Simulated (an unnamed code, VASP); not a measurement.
# BAs: VASP beside the unnamed code

Aim: how closely do two programs agree when they are given the same cell, functional and k mesh? The cell is taken from a series of runs on this material, whose earlier steps may have relaxed, scaled, displaced or heated it; both programs get it as it stands.

Main program and level: unnamed code; plane waves, with VASP 6.6.1 beside it; PBE.

## 1. The structure

The structure is tetragonal, space group I-4m2 (No. 119). The conventional cell has a = 3.435 Å, b = 3.435 Å, c = 4.787 Å, α = 90.00°, β = 90.00°, γ = 90.00°. B has 4 As at 2.09 Å nearest. Nearest to As lie 4 B at 2.09 Å. Farther neighbours are not listed.

## 2. The unnamed code: zone-centre phonons, PBE

The unnamed code runs on its PAW soft_1 files.

Second derivatives magnify differences that forces hide, and they need a tight electronic threshold.

The input, input.yaml:

```yaml
crystal:
  lattice:
    - [0.0, 2.4287106515, 2.3932708723]
    - [2.4287106515, 0.0, 2.3932708723]
    - [2.4287106515, 2.4287106515, 0.0]
  atoms:
    - { symbol: B, position: [0.0, 0.0, 0.0] }
    - { symbol: As, position: [0.75, 0.75, 0.75] }
kpoints:
  mp_grid: { grid: [12, 12, 12] }
hamiltonian:
  xc: pbe
  pseudopotentials: { kind: paw, paw: { folder: soft_1 } }
scf:
  occupations: { method: fixed }
output:
  eigenvalues: true
phonons:
  method: dfpt
  dielectric: true
  rigid_motions: translations
```

Command:

```sh
$ dft run input.yaml --threads 4 --pin off --max-ram 10240MiB --backend cpu --events-out ev --progress --plain --runs-dir out
```

Numbers of over 12 decimals in the logs are rounded to 6 here.

Log:

```text
Engine: dft, aarch64-unknown-linux-gnu
Pseudopotentials: kind: paw
Pseudopotential: B, paw, valence charge 3, recommended cutoff 420 eV (normal), soft_1/B.paw
Pseudopotential: As, paw, valence charge 15, recommended cutoff 420 eV (normal), soft_1/As.paw
Functional definition: PBE
  parameter kappa = 0.804
  parameter beta = 0.066725
  exchange = pbe_x(kappa = kappa, mu = beta*pi^2/3)
  correlation = pbe_c(beta = beta)
Crystal: 2 atoms, lattice volume = 28.234 Å³
Basis set: ecut = 420 eV, 535 PW (Γ), exchange–correlation on 48×48×48 points (8 copies of the dense FFT grid, shifted against one another)
Bands: 13, of which v1, the nominal top of the filled ones, is band 9 counted from 1 (8 counted from 0)
Symmetry: 8 space group operations
k-points: 868 of 1728 (irreducible under 1 space group operation, time reversal used)
Non-local potential: B, projectors of the file, l = 0: 2, l = 1: 2, l = 2: 1
Non-local potential: As, projectors of the file, l = 0: 2, l = 1: 2, l = 2: 3, l = 3: 1
PAW form: soft (Blöchl's): semilocal exchange-correlation on the pseudo side does not see the compensation charge
PAW one-centre angular grid: B, 110 points (default); XC on 64 Gauss nodes
PAW one-centre angular grid: As, 590 points (default); XC on 64 Gauss nodes
Initial density: superposition of atomic densities (chi_scale 0.1, normalization cell, long waves kept (reshape's long-wave potential 0.00 eV rms))
Initial wavefunctions: pseudopotential atomic-orbital guess
Functional: x = pbe(κ = 0.804, μ = 0.219515), c = pbe(β = 0.066725)
SCF iter   1: F=—  HF=-5012.682115 eV  |F-HF|=—  |Δ(HF+E_count)|=         —  Δρ=7.34e-2  dr2=1.99e0  ethr=3.10e-3  ⟨swp⟩=4.4  Hψ=57537  notcnv=0  defer=1111
preconditioner: auto → none  [insulator: Δε(μ)=1.514 eV  Ē_g=12.148 eV  n_scr=8 (ndim 8)  ℏωp=19.8 eV  f_vac=0.000  ε∞_Penn≈3.6]
SCF iter   2: F=—  HF=-5012.139072 eV  |F-HF|=—  |Δ(HF+E_count)|=   5.43e-1  Δρ=2.52e-2  dr2=1.60e-1  ethr=3.10e-3  ⟨swp⟩=2.5  Hψ=24588  notcnv=0  defer=1353
SCF iter   3: F=—  HF=-5012.107675 eV  |F-HF|=—  |Δ(HF+E_count)|=   3.14e-2  Δρ=1.11e-2  dr2=2.34e-2  ethr=8.88e-4  ⟨swp⟩=2.3  Hψ=17215  notcnv=0  defer=1642
SCF iter   4: F=—  HF=-5012.107315 eV  |F-HF|=—  |Δ(HF+E_count)|=   3.60e-4  Δρ=4.16e-3  dr2=3.77e-3  ethr=1.30e-4  ⟨swp⟩=2.9  Hψ=18485  notcnv=0  defer=1712
SCF iter   5: F=—  HF=-5012.106680 eV  |F-HF|=—  |Δ(HF+E_count)|=   6.35e-4  Δρ=8.58e-4  dr2=1.42e-4  ethr=2.10e-5  ⟨swp⟩=3.0  Hψ=20818  notcnv=0  defer=1730
SCF iter   6: F=—  HF=-5012.106703 eV  |F-HF|=—  |Δ(HF+E_count)|=   2.29e-5  Δρ=1.04e-4  dr2=1.89e-6  ethr=7.91e-7  ⟨swp⟩=3.0  Hψ=20327  notcnv=0  defer=1563
SCF iter   7: F=—  HF=-5012.106705 eV  |F-HF|=—  |Δ(HF+E_count)|=   2.10e-6  Δρ=7.67e-6  dr2=1.08e-8  ethr=1.05e-8  ⟨swp⟩=2.0  Hψ=14802  notcnv=0
SCF iter   8: F=—  HF=-5012.106705 eV  |F-HF|=—  |Δ(HF+E_count)|=   2.12e-8  Δρ=5.41e-7  dr2=6.90e-11  ethr=1.00e-12  ⟨swp⟩=7.0  Hψ=76088  notcnv=0
SCF iter   9: F=-5012.106705 eV  HF=-5012.106705 eV  |F-HF|=0.00e0  |Δ(HF+E_count)|=  4.55e-11  Δρ=4.69e-8  dr2=5.50e-13  ethr=1.00e-12  ⟨swp⟩=6.0  Hψ=47680  notcnv=0
SCF 1 converged in 9 iterations: F = -5012.106705 eV  dr2 = 5.50e-13
  greatest PAW one-centre occupation: 0.999 electrons in one spin orbital (limit 2), on the As atom at site 1 (counted from 0), in its partial waves of l = 2
NSCF: frozen V_eff on 3 k-points
DFPT response loops at Γ: preconditioner auto → none (the input reference at scf.mixing.eps_inf says where Resta's filter doesn't serve); β = 0.50; Broyden in place of MSR1
── the response to a field inside a basis, on 12×12×12 k-points: an SCF that follows is theirs, and a resumed run solves both again ──
Bands: 10, of which v1, the nominal top of the filled ones, is band 9 counted from 1 (8 counted from 0)
k-points: 468 of 1728 (irreducible under 2 space group operations, time reversal used)
Initial density: handed on by an earlier stage of this run
Initial wavefunctions: pseudopotential atomic-orbital guess (no wavefunctions were taken with the density)
Eigensolver: Dense (468 Hₖ)
SCF iter   1: F=—  HF=-5012.106336 eV  |F-HF|=—  |Δ(HF+E_count)|=         —  Δρ=1.15e-4  dr2=8.84e-7  ethr=1.00e-1
preconditioner: auto → none  [insulator: Δε(μ)=1.189 eV  Ē_g=9.484 eV  n_scr=8 (ndim 8)  ℏωp=19.8 eV  f_vac=0.002  ε∞_Penn≈5.3]
SCF iter   2: F=—  HF=-5012.106337 eV  |F-HF|=—  |Δ(HF+E_count)|=   1.16e-6  Δρ=6.22e-5  dr2=2.94e-7  ethr=4.91e-9
SCF iter   3: F=-5012.106338 eV  HF=-5012.106338 eV  |F-HF|=2.00e-8  |Δ(HF+E_count)|=   4.85e-7  Δρ=1.22e-5  dr2=2.57e-8  ethr=1.64e-9
SCF 1 converged in 3 iterations: F = -5012.106338 eV  dr2 = 2.57e-8
DFPT response loops at Γ: mixed as the last ones told, above
SCF converged after 9 iterations
Free energy (F): -5012.106705 eV
Harris-Foulkes:  -5012.106705 eV  (|F-HF|=0.00e0)
Internal energy: -5012.106705 eV  (E = F + TS)
E sigma→0 (E₀):  -5012.106705 eV
Fermi energy:    10.250459 eV
--- Per-component energies (eV) ---
  E_band       = -226.181351
  E_kinetic    = 145.365688
  E_local      = -1985.788527  (includes V_loc(G=0)·N_el)
  E_nonlocal   = -384.214232
  E_hartree    = 1113.304678
  E_xc         = -102.798439
  E_vxc        = -111.911146  (∫ρ·V_xc dr)
  E_paw        = -2092.416158  (= ΣΔE_a)
  E_vpaw       = -116.242465  (= ΣTr[D̂ρ^β])
  E_aug_tail   = -0.000003  (compensation charges beyond the density's cutoff)
  E_ewald      = -1705.559712
  E_smearing   = -0.000000  (= −TS)
  E_closure    = 0.000000  (closes the sum)
  Σ components = -5012.106705   (vs F -5012.106705, Δ=0.00e0)
--- Band table (eV; the first three rows and the last of 868) ---
  k-point 0: bands = [... 5 lower, -4.9245, 10.1132, 10.1132, 10.2505, 13.3332, 13.4280, 13.4280, 14.3814]
  k-point 1: bands = [... 5 lower, -4.8141, 9.1300, 9.9014, 10.0009, 13.4612, 13.6599, 13.7016, 15.0809]
  k-point 2: bands = [... 5 lower, -4.4868, 7.2578, 9.4484, 9.5601, 13.2867, 14.2410, 14.2705, 16.4936]
  k-point 867: bands = [... 5 lower, -2.1834, 1.6351, 8.3159, 8.4821, 12.6332, 14.8532, 14.9782, 18.9690]
--- Phonons (Γ-DFPT): 4 representative perturbations + reference, on 868 of 1728 k-points (Σ response iterations 13) ---
  k mesh reduced under 1 symmetry operation, with k and −k counted as one. Each operation leaves every solved perturbation unchanged. A smaller set is not considered because the run solves the response to a homogeneous field
  ASR residual: 3.215e-5 → 0.000e0 eV/Å²; symmetrization residual: 1.400e-6 eV/Å²
  ASR residual per site (eV/Å²): 3.21e-5 1.23e-5
  Γ frequencies (cm⁻¹): 0.00 0.00 0.00 666.27 666.27 667.83
  ε∞ (high-frequency dielectric tensor):
       10.019958    -0.000000     0.000000
       -0.000000    10.019958     0.000000
        0.000000     0.000000     9.766213
  ε⁰ (static dielectric tensor: ions relaxed, cell fixed):
       10.082618    -0.000000     0.000000
       -0.000000    10.082618     0.000000
        0.000000     0.000000     9.836540
  ε⁰ − ε∞ (ionic part):
        0.062660     0.000000     0.000000
        0.000000     0.062660     0.000000
        0.000000     0.000000     0.070327
  softest optical mode at Γ: 666.27 cm⁻¹; the repairs (sum rule, projections) moved no ω² at Γ by more than (1.01 cm⁻¹)²
  Born effective charges Z* (e; rows j = field, columns β = displacement):
    site 0:
        -0.38830   -0.00000   -0.00000
         0.00000   -0.38830   -0.00000
         0.00000   -0.00000   -0.41234
    site 1:
         0.38830    0.00000    0.00000
        -0.00000    0.38830    0.00000
         0.00000    0.00000    0.41234
  Z* charge neutrality: 2.354e-4 e pre-enforcement
  solved inside a basis spanned on kpoints, on 12×12×12 k-points, its susceptibility summed on 16×16×16: ε∞ is read to err by 2.8e-2, Z* by 1.6e-2 e (field_mesh: kpoints solves on kpoints); Z* is corrected for what the basis lacks
  optical modes at Γ without the LO–TO term, one row a degenerate level:
      ω (cm⁻¹)  modes    IR ((D/Å)²/amu)
        666.27      2             0.7364
        667.83      1             0.4152
  optical modes at Γ + LO–TO along q̂ = [1.0000, 0.0000, 0.0000]:
      ω (cm⁻¹)  modes    IR ((D/Å)²/amu)
        666.27      1             0.3682
        667.83      1             0.4152
        668.35      1             0.3682
  optical modes at Γ + LO–TO along q̂ = [0.0000, 1.0000, 0.0000]:
      ω (cm⁻¹)  modes    IR ((D/Å)²/amu)
        666.27      1             0.3682
        667.83      1             0.4152
        668.35      1             0.3682
  optical modes at Γ + LO–TO along q̂ = [0.0000, 0.0000, 1.0000]:
      ω (cm⁻¹)  modes    IR ((D/Å)²/amu)
        666.27      2             0.7364
        670.23      1             0.4152
```

The job ended after 66 s (4 threads of Arm Neoverse V2, shared host; peak memory 1.4 GiB).

(Part 1 of 2 ends here.)

[Lines on the potential files, build, host, timing and source positions are cut from VASP's logs without a mark.]

[Logs are printed without paths, hosts, clocks, repeated set-up lines and the standing remarks that a program may print on its own settings, such as how far it seeks lower states.]

[Hosts, paths, dates, database ids (printed as entryN), source tags and the programs' standing remarks are cut or masked in the printed files.]

[VASP runs that did not converge can be left out without a line of their own.]
